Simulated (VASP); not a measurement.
# MnAu2: how cutoff and mesh change the relaxed cell

How far does the relaxed cell of MnAu2 depend on cutoff and k mesh? The starting structure is a computed structure from the Materials Project. The first relaxation on each setting starts from this cell expanded by 3 % in volume.

Calculated with VASP 6.6.1; Kohn-Sham DFT with plane waves and PAW; PBEsol.

### 1. Starting point

It takes space group I4/mmm (No. 139, tetragonal). The conventional cell has a = 3.388 Å, b = 3.388 Å, c = 8.755 Å, α = 90.00°, β = 90.00°, γ = 90.00°. Au has 5 Mn at 2.78 to 2.97 Å and 5 Au at 2.81 to 2.86 Å nearest. Nearest to Mn lie 10 Au at 2.78 to 2.97 Å. Farther neighbours are not listed.

### 2. Reference relaxation

This run starts from the cell of an earlier relaxation, which isn't shown; the restart sets up the plane waves anew.

INCAR

```
SYSTEM = MnAu2
PREC = Accurate
ENCUT = 450
EDIFF = 1E-06
NELM = 100
ISMEAR = 1
SIGMA = 0.15
LREAL = .FALSE.
ALGO = Normal
GGA = PS
NBANDS = 28
ISPIN = 2
MAGMOM = 0 0 4
LASPH = .TRUE.
LMAXMIX = 4
LORBIT = 11
LWAVE = .FALSE.
LCHARG = .FALSE.
KPAR = 8
IBRION = 2
NSW = 50
ISIF = 3
EDIFFG = -0.006
```

POSCAR

```
MnAu2
1.0
    0.0000000000     -3.3412600823      0.0000000000
   -3.3412600823      0.0000000000      0.0000000000
    1.6706300412     -1.6706300412     -4.2959495411
Au Mn
2 1
Direct
    0.3390409868      0.6609590132      0.3219180263
    0.6609590132      0.3390409868      0.6780819737
    0.0000000000      0.0000000000      0.0000000000
```

KPOINTS

```
Automatic mesh
0
Gamma
12 12 12
0 0 0
```

Potentials, in the order of the species: Au and Mn_pv (PBE family, release 64).

On the command line:

```bash
> mpirun -np 8 vasp_std
```

The log of the run:

```text
[banner, memory and clock lines left out]
running    8 mpi-ranks, on    1 nodes
 distrk:  each k-point on    1 cores,    8 groups
 distr:  one band on    1 cores,    1 groups

 POSCAR found type information on POSCAR AuMn
 POSCAR found :  2 types and       3 ions
|                                                                             |
|           W    W    AA    RRRRR   N    N  II  N    N   GGGG   !!!           |
|           W    W   A  A   R    R  NN   N  II  NN   N  G    G  !!!           |
|           W    W  A    A  R    R  N N  N  II  N N  N  G       !!!           |
|           W WW W  AAAAAA  RRRRR   N  N N  II  N  N N  G  GGG   !            |
|           WW  WW  A    A  R   R   N   NN  II  N   NN  G    G                |
|           W    W  A    A  R    R  N    N  II  N    N   GGGG   !!!           |
|                                                                             |
|     For optimal performance we recommend to set                             |
|       NCORE = 2 up to number-of-cores-per-socket                            |
|     NCORE specifies how many cores store one orbital (NPAR=cpu/NCORE).      |
|     This setting can greatly improve the performance of VASP for DFT.       |
|     The default, NCORE=1 might be grossly inefficient on modern             |
|     multi-core architectures or massively parallel machines. Do your        |
|     Unfortunately you need to use the default for GW and RPA                |
|     calculations (for HF NCORE is supported but not extensively tested      |
|     yet).                                                                   |
|                                                                             |

|                                                                             |
|               ----> ADVICE to this user running VASP <----                  |
|                                                                             |
|     You enforced a specific xc type in the INCAR file but a different       |
|     [... a line on the potential file left out ...]
|     I HOPE YOU KNOW WHAT YOU ARE DOING!                                     |
|                                                                             |

 LDA part: xc-table for (Slater+PW92), standard interpolation
 POSCAR, INCAR and KPOINTS ok, starting setup
 FFT: planning ... GRIDC
 FFT: planning ... GRID_SOFT
 FFT: planning ... GRID
 WAVECAR not read
 entering main loop
       N       E                     dE             d eps       ncg     rms          rms(c)
DAV:   1     0.275246502838E+03    0.27525E+03   -0.16766E+04 18624   0.121E+03
DAV:   2    -0.847946765038E+01   -0.28373E+03   -0.26653E+03 18628   0.337E+02
DAV:   3    -0.192612446438E+02   -0.10782E+02   -0.10619E+02 20172   0.736E+01
DAV:   4    -0.193717872838E+02   -0.11054E+00   -0.11049E+00 20428   0.730E+00
DAV:   5    -0.193737787446E+02   -0.19915E-02   -0.19914E-02 19720   0.986E-01    0.164E+01
DAV:   6    -0.180718600390E+02    0.13019E+01   -0.57841E+00 19500   0.270E+01    0.109E+01
DAV:   7    -0.179191331671E+02    0.15273E+00   -0.17879E+00 19672   0.268E+01    0.889E+00
DAV:   8    -0.177451222589E+02    0.17401E+00   -0.33871E-01 19668   0.680E+00    0.395E+00
DAV:   9    -0.177355985362E+02    0.95237E-02   -0.44969E-02 21140   0.263E+00    0.164E+00
DAV:  10    -0.177375726985E+02   -0.19742E-02   -0.13217E-02 19580   0.120E+00    0.208E-01
DAV:  11    -0.177378269214E+02   -0.25422E-03   -0.10000E-03 19796   0.349E-01    0.655E-02
DAV:  12    -0.177378472081E+02   -0.20287E-04   -0.13521E-04 19796   0.833E-02    0.345E-02
DAV:  13    -0.177378483887E+02   -0.11806E-05   -0.70465E-06 20392   0.188E-02    0.131E-02
DAV:  14    -0.177378479343E+02    0.45448E-06   -0.12486E-06 13252   0.842E-03
   1 F= -.17737848E+02 E0= -.17738214E+02  d E =-.177378E+02  mag=     3.9688
 curvature:   0.00 expect dE= 0.000E+00 dE for cont linesearch  0.000E+00
 trial: gam= 0.00000 g(F)=  0.405E-07 g(S)=  0.212E-04 ort = 0.000E+00 (trialstep = 0.100E+01)
 search vector abs. value=  0.213E-04
 bond charge predicted
       N       E                     dE             d eps       ncg     rms          rms(c)
DAV:   1    -0.177383190008E+02   -0.47061E-03   -0.68004E-03 19736   0.781E-01    0.180E-01
DAV:   2    -0.177379286926E+02    0.39031E-03   -0.14950E-03 19560   0.484E-01    0.171E-01
DAV:   3    -0.177378466949E+02    0.81998E-04   -0.25275E-04 19676   0.270E-01    0.608E-02
DAV:   4    -0.177378393088E+02    0.73862E-05   -0.28847E-05 19768   0.574E-02    0.273E-02
DAV:   5    -0.177378380882E+02    0.12205E-05   -0.24560E-06 17824   0.153E-02    0.133E-02
DAV:   6    -0.177378378922E+02    0.19600E-06   -0.16236E-06 15172   0.148E-02
   2 F= -.17737838E+02 E0= -.17738197E+02  d E =0.100420E-04  mag=     3.9680
 trial-energy change:    0.000010  1 .order   -0.000003   -0.000021    0.000015
 step:   0.5824(harm=  0.5824)  dis= 0.00002  next Energy=   -17.737854 (dE=-0.619E-05)
 bond charge predicted
       N       E                     dE             d eps       ncg     rms          rms(c)
DAV:   1    -0.177379322100E+02   -0.94122E-04   -0.12174E-03 19716   0.331E-01    0.758E-02
DAV:   2    -0.177378630119E+02    0.69198E-04   -0.26215E-04 19536   0.203E-01    0.720E-02
DAV:   3    -0.177378489975E+02    0.14014E-04   -0.44301E-05 19644   0.112E-01    0.253E-02
DAV:   4    -0.177378474758E+02    0.15218E-05   -0.49951E-06 18556   0.238E-02    0.114E-02
DAV:   5    -0.177378470409E+02    0.43482E-06   -0.39904E-07  9548   0.649E-03
   3 F= -.17737847E+02 E0= -.17738209E+02  d E =0.893323E-06  mag=     3.9684
 curvature:  -0.29 expect dE=-0.188E-05 dE for cont linesearch -0.104E-05
 trial: gam= 0.00000 g(F)=  0.107E-08 g(S)=  0.647E-05 ort =-0.871E-05 (trialstep = 0.916E+00)
 search vector abs. value=  0.647E-05
 reached required accuracy - stopping structural energy minimisation
```

The job ended after 89 s (8 MPI ranks of AMD EPYC 7R43, shared host; peak memory 2.9 GiB).

The logs omit lines about the potential files and the build; timing stands in the text.

From OUTCAR (step 2):

```text
ion  position               nearest neighbor table
   1  0.339  0.661  0.322-   3 2.74   3 2.74   3 2.74   3 2.74   2 2.77   2 2.81   2 2.81   2 2.81
                             2 2.81   3 2.91
   2  0.661  0.339  0.678-   3 2.74   3 2.74   3 2.74   3 2.74   1 2.77   1 2.81   1 2.81   1 2.81
                             1 2.81   3 2.91
   3  0.000  0.000  0.000-   1 2.74   2 2.74   2 2.74   1 2.74   2 2.74   1 2.74   1 2.74   2 2.74
                             1 2.91   2 2.91

  LATTYP: Found a body centered tetragonal cell.
 ALAT       =     3.3412600823
 C/A-ratio  =     2.5714547418

 Subroutine GETGRP returns: Found 16 space group operations
 (whereof 16 operations were pure point group operations)

The static configuration has the point symmetry D_4h.

 Found    163 irreducible k-points:

   k-points           NKPTS =    163   k-points in BZ     NKDIM =    163   number of bands    NBANDS=     28

   dimension x,y,z NGX =    24 NGY =   24 NGZ =   36
   dimension x,y,z NGXF=    48 NGYF=   48 NGZF=   72

   ENCUT  =  450.0 eV  33.07 Ry    5.75 a.u.   5.78  5.78  8.48*2*pi/ulx,y,z

   NELECT =      35.0000    total number of electrons

 k-points in reciprocal lattice and weights: Automatic mesh
   0.00000000  0.00000000  0.00000000       0.001
   0.08333333  0.00000000 -0.00000000       0.005
   0.16666667  0.00000000  0.00000000       0.005
   0.25000000  0.00000000  0.00000000       0.005
   0.33333333  0.00000000  0.00000000       0.005
   0.41666667  0.00000000 -0.00000000       0.005
   0.50000000  0.00000000  0.00000000       0.002
   0.08333333  0.08333333  0.00000000       0.002
   0.16666667  0.08333333  0.00000000       0.009
[...]
-0.08333333  0.08333333  0.41666667       0.002
   0.00000000  0.00000000  0.50000000       0.001

 average (electrostatic) potential at core
       1 -64.5826       2 -64.5826       3 -65.3450

 E-fermi :   9.1805

 spin component 1
 k-point     1 :       0.0000    0.0000    0.0000
  band No.  band energies     occupation
    ...
     15       6.2434      1.00000
     16       6.7097      1.00000
     17       6.7097      1.00000
     18       7.1774      1.00000
     19       7.5562      1.00000
     20      11.5520     -0.00000
     21      11.8381     -0.00000
     22      18.5319      0.00000
     23      18.5319      0.00000
     24      18.8513      0.00000
    ...

 k-point     2 :       0.0833    0.0000   -0.0000
  band No.  band energies     occupation
    ...
     15       6.2373      1.00000
     16       6.7006      1.00000
     17       7.0116      1.00000
     18       7.1593      1.00000
     19       7.6426      1.00000
     20      11.1956     -0.00000
     21      12.4680      0.00000
     22      16.8258      0.00000
     23      17.8529      0.00000
     24      18.1922      0.00000
    ...

 k-point     3 :       0.1667    0.0000    0.0000
  band No.  band energies     occupation
    ...
     15       6.3208      1.00000
     16       6.6832      1.00000
     17       7.1178      1.00000
     18       7.3726      1.00000
     19       7.8385      1.00000
     20      10.8501     -0.00000
     21      13.5029      0.00000
     22      14.5863      0.00000
     23      16.4751      0.00000
     24      18.0164      0.00000
    ...

 k-point     4 :       0.2500    0.0000    0.0000
  band No.  band energies     occupation
    ...
     15       6.4301      1.00000
     16       6.7281      1.00000
     17       7.0759      1.00000
     18       7.6436      1.00000
     19       7.9644      1.00000
     20      10.4331     -0.00000
     21      12.3732      0.00000
     22      14.5727      0.00000
     23      15.6862      0.00000
     24      18.2266      0.00000
    ...

 k-point     5 :       0.3333    0.0000    0.0000
  band No.  band energies     occupation
    ...
     15       6.5003      1.00000
     16       6.9515      1.00000
     17       7.0480      1.00000
     18       7.8330      1.00000
     19       7.9060      1.00000
     20       9.7523     -0.00000
     21      10.4945     -0.00000
     22      14.2482      0.00000
     23      16.8485      0.00000
     24      18.8642      0.00000
    ...

 k-point     6 :       0.4167    0.0000   -0.0000
  band No.  band energies     occupation
    ...
     16       7.0336      1.00000
     17       7.3131      1.00000
     18       7.6726      1.00000
     19       7.9752      1.00000
     20       8.6086      1.00000
     21       9.2836      0.04464
     22      13.8871      0.00000
     23      18.5628      0.00000
     24      19.8607      0.00000
     25      21.2462      0.00000
    ...

  Total        0.0081964      0.0081964      0.0163648      0.0000000      0.0000000     -0.0000000
  in kB        0.2739635      0.2739635      0.5469882      0.0000000      0.0000000     -0.0000000
  external PRESSURE =       0.3649717 kB  Pullay stress =       0.0000000 kB

  energy-cutoff  :      450.00
  volume of cell :       47.93
      direct lattice vectors                 reciprocal lattice vectors
     0.000000000 -3.340476196  0.000000000    -0.000000000 -0.299358517  0.116397447
    -3.340476196  0.000000000 -0.000000000    -0.299358517 -0.000000000 -0.116397447
     1.670238098 -1.670238098 -4.295626872     0.000000000 -0.000000000 -0.232794893

 POSITION                                       TOTAL-FORCE (eV/Angst)
 -----------------------------------------------------------------------------------
     -1.67024     -1.67024     -1.38286         0.000000     -0.000000     -0.000105
      0.00000     -3.34048     -2.91277        -0.000000      0.000000      0.000105
     -0.00000     -0.00000     -0.00000         0.000000     -0.000000      0.000000
 -----------------------------------------------------------------------------------
    total drift:                                0.000000      0.000000      0.000000

  FREE ENERGIE OF THE ION-ELECTRON SYSTEM (eV)
  ---------------------------------------------------
  free  energy   TOTEN  =       -17.7378470409 eV

  energy  without entropy=      -17.7389333882  energy(sigma->0) =      -17.73820916

 reached required accuracy - stopping structural energy minimisation

 total charge
# of ion       s       p       d       tot
------------------------------------------
    1        0.631   0.429   8.681   9.742
    2        0.631   0.429   8.681   9.742
    3        0.272   6.225   4.959  11.456
--------------------------------------------------
tot          1.535   7.083  22.322  30.940

 magnetization (x)
# of ion       s       p       d       tot
------------------------------------------
    1       -0.034  -0.027   0.097   0.037
    2       -0.034  -0.027   0.097   0.037
    3        0.024   0.015   3.747   3.787
--------------------------------------------------
tot         -0.043  -0.038   3.942   3.862

[... 6 further parts left out ...]
```

CONTCAR:

```
MnAu2
   1.00000000000000
     0.0000000000000000   -3.3404761958961617    0.0000000000000029
    -3.3404761958961617    0.0000000000000000   -0.0000000000000029
     1.6702380979980653   -1.6702380979980653   -4.2956268723543083
  Au              Mn
     2     1
Direct
     0.3390388674396346    0.6609611325603654    0.3219222650207289
     0.6609611325603654    0.3390388674396346    0.6780777349792710
     0.0000000000000000    0.0000000000000000    0.0000000000000000
```

The cell holds one magnetic atom, so no antiferromagnetic order fits into it. The PAW data sets were made with PBE, which is usual practice but a small mismatch for other functionals. The run keeps the 16 symmetry operations of its start, so it cannot find a distortion of lower symmetry.

The reference relaxation ends at 15.978 Å³ an atom.

### 3. Relaxation with a cutoff of 270 eV

Against step 2 the input has ENCUT = 270. This run starts from the cell of an earlier relaxation, which isn't shown; the restart sets up the plane waves anew.

Edit INCAR of step 2 so:

```diff
@@ -2,3 +2,3 @@
 PREC = Accurate
-ENCUT = 450
+ENCUT = 270
 EDIFF = 1E-06
```

POSCAR

```
MnAu2
1.0
    0.0000000000     -3.3316067974      0.0000000000
   -3.3316067974      0.0000000000      0.0000000000
    1.6658033987     -1.6658033987     -4.2924280162
Au Mn
2 1
Direct
    0.3391433227      0.6608566773      0.3217133546
    0.6608566773      0.3391433227      0.6782866454
    0.0000000000      0.0000000000      0.0000000000
```

KPOINTS is that of step 2.

On the command line:

```bash
> mpirun -np 8 vasp_std
```

The log of the run:

```text
[banner, memory and clock lines left out]
running    8 mpi-ranks, on    1 nodes
[...]
[... a notice as in an earlier step ...]

 [... a notice as in an earlier step ...]

 LDA part: xc-table for (Slater+PW92), standard interpolation
 POSCAR, INCAR and KPOINTS ok, starting setup
[...]
entering main loop
       N       E                     dE             d eps       ncg     rms          rms(c)
DAV:   1     0.192508949683E+03    0.19251E+03   -0.12644E+04 20096   0.845E+02
DAV:   2    -0.127457161962E+02   -0.20525E+03   -0.19352E+03 18964   0.261E+02
DAV:   3    -0.193176647627E+02   -0.65719E+01   -0.65063E+01 20584   0.534E+01
DAV:   4    -0.193730335258E+02   -0.55369E-01   -0.55353E-01 20188   0.486E+00
[...]
DAV:  12    -0.177527271042E+02   -0.21553E-04   -0.10748E-04 19852   0.701E-02    0.305E-02
DAV:  13    -0.177527288494E+02   -0.17452E-05   -0.49879E-06 20204   0.159E-02    0.122E-02
DAV:  14    -0.177527287867E+02    0.62693E-07   -0.99525E-07 12748   0.753E-03
   1 F= -.17752729E+02 E0= -.17753034E+02  d E =-.177527E+02  mag=     3.9625
[... from here on, the cycles between the ionic steps are left out ...]
   2 F= -.17749381E+02 E0= -.17749435E+02  d E =0.334814E-02  mag=     3.9362
   3 F= -.17754304E+02 E0= -.17754530E+02  d E =-.157479E-02  mag=     3.9539
   4 F= -.17754313E+02 E0= -.17754537E+02  d E =-.940621E-05  mag=     3.9540
 trial-energy change:   -0.000009  1 .order   -0.000009   -0.000016   -0.000002
 step:   0.9892(harm=  0.9892)  dis= 0.00046  next Energy=   -17.754313 (dE=-0.936E-05)
 reached required accuracy - stopping structural energy minimisation
```

It took 61 s on 8 MPI ranks; peak memory 1.7 GiB.

Parts of OUTCAR (step 3):

```text
  Total       -0.0093682     -0.0093682     -0.0015652      0.0000000      0.0000000      0.0000000
  in kB       -0.3173821     -0.3173821     -0.0530283      0.0000000      0.0000000      0.0000000
  external PRESSURE =      -0.2292642 kB  Pullay stress =       0.0000000 kB

 POSITION                                       TOTAL-FORCE (eV/Angst)
 -----------------------------------------------------------------------------------
     -1.66144     -1.66144     -1.37842        -0.000000      0.000000      0.000556
      0.00000     -3.32289     -2.90463         0.000000     -0.000000     -0.000556
     -3.32289     -0.00000     -0.00000         0.000000     -0.000000      0.000000
 -----------------------------------------------------------------------------------
    total drift:                                0.000000      0.000000      0.000000

  FREE ENERGIE OF THE ION-ELECTRON SYSTEM (eV)
  ---------------------------------------------------
  free  energy   TOTEN  =       -17.7543129861 eV

  energy  without entropy=      -17.7549835889  energy(sigma->0) =      -17.75453652

 magnetization (x)
# of ion       s       p       d       tot
------------------------------------------
    1       -0.033  -0.027   0.100   0.040
    2       -0.033  -0.027   0.100   0.040
    3        0.024   0.016   3.730   3.770
--------------------------------------------------
tot         -0.042  -0.037   3.930   3.851

[... 2 parts as in an earlier step ...]

[... 2 further parts left out ...]
[key lines of the parts left out:]
E-fermi :   9.3805
```

The log as kept lacks single lines of electronic cycles.

With a cutoff of 270 eV the cell ends at 15.764 Å³ an atom, -1.34 % from the reference.

[end of part 1 of 2]

[Lines on the potential files, build, host, timing and source positions are cut from VASP's logs without a mark.]

[Logs are printed without paths, hosts, clocks, repeated set-up lines and the standing remarks that a program may print on its own settings, such as how far it seeks lower states.]

[Hosts, paths, dates, database ids (printed as entryN), source tags and the programs' standing remarks are cut or masked in the printed files.]
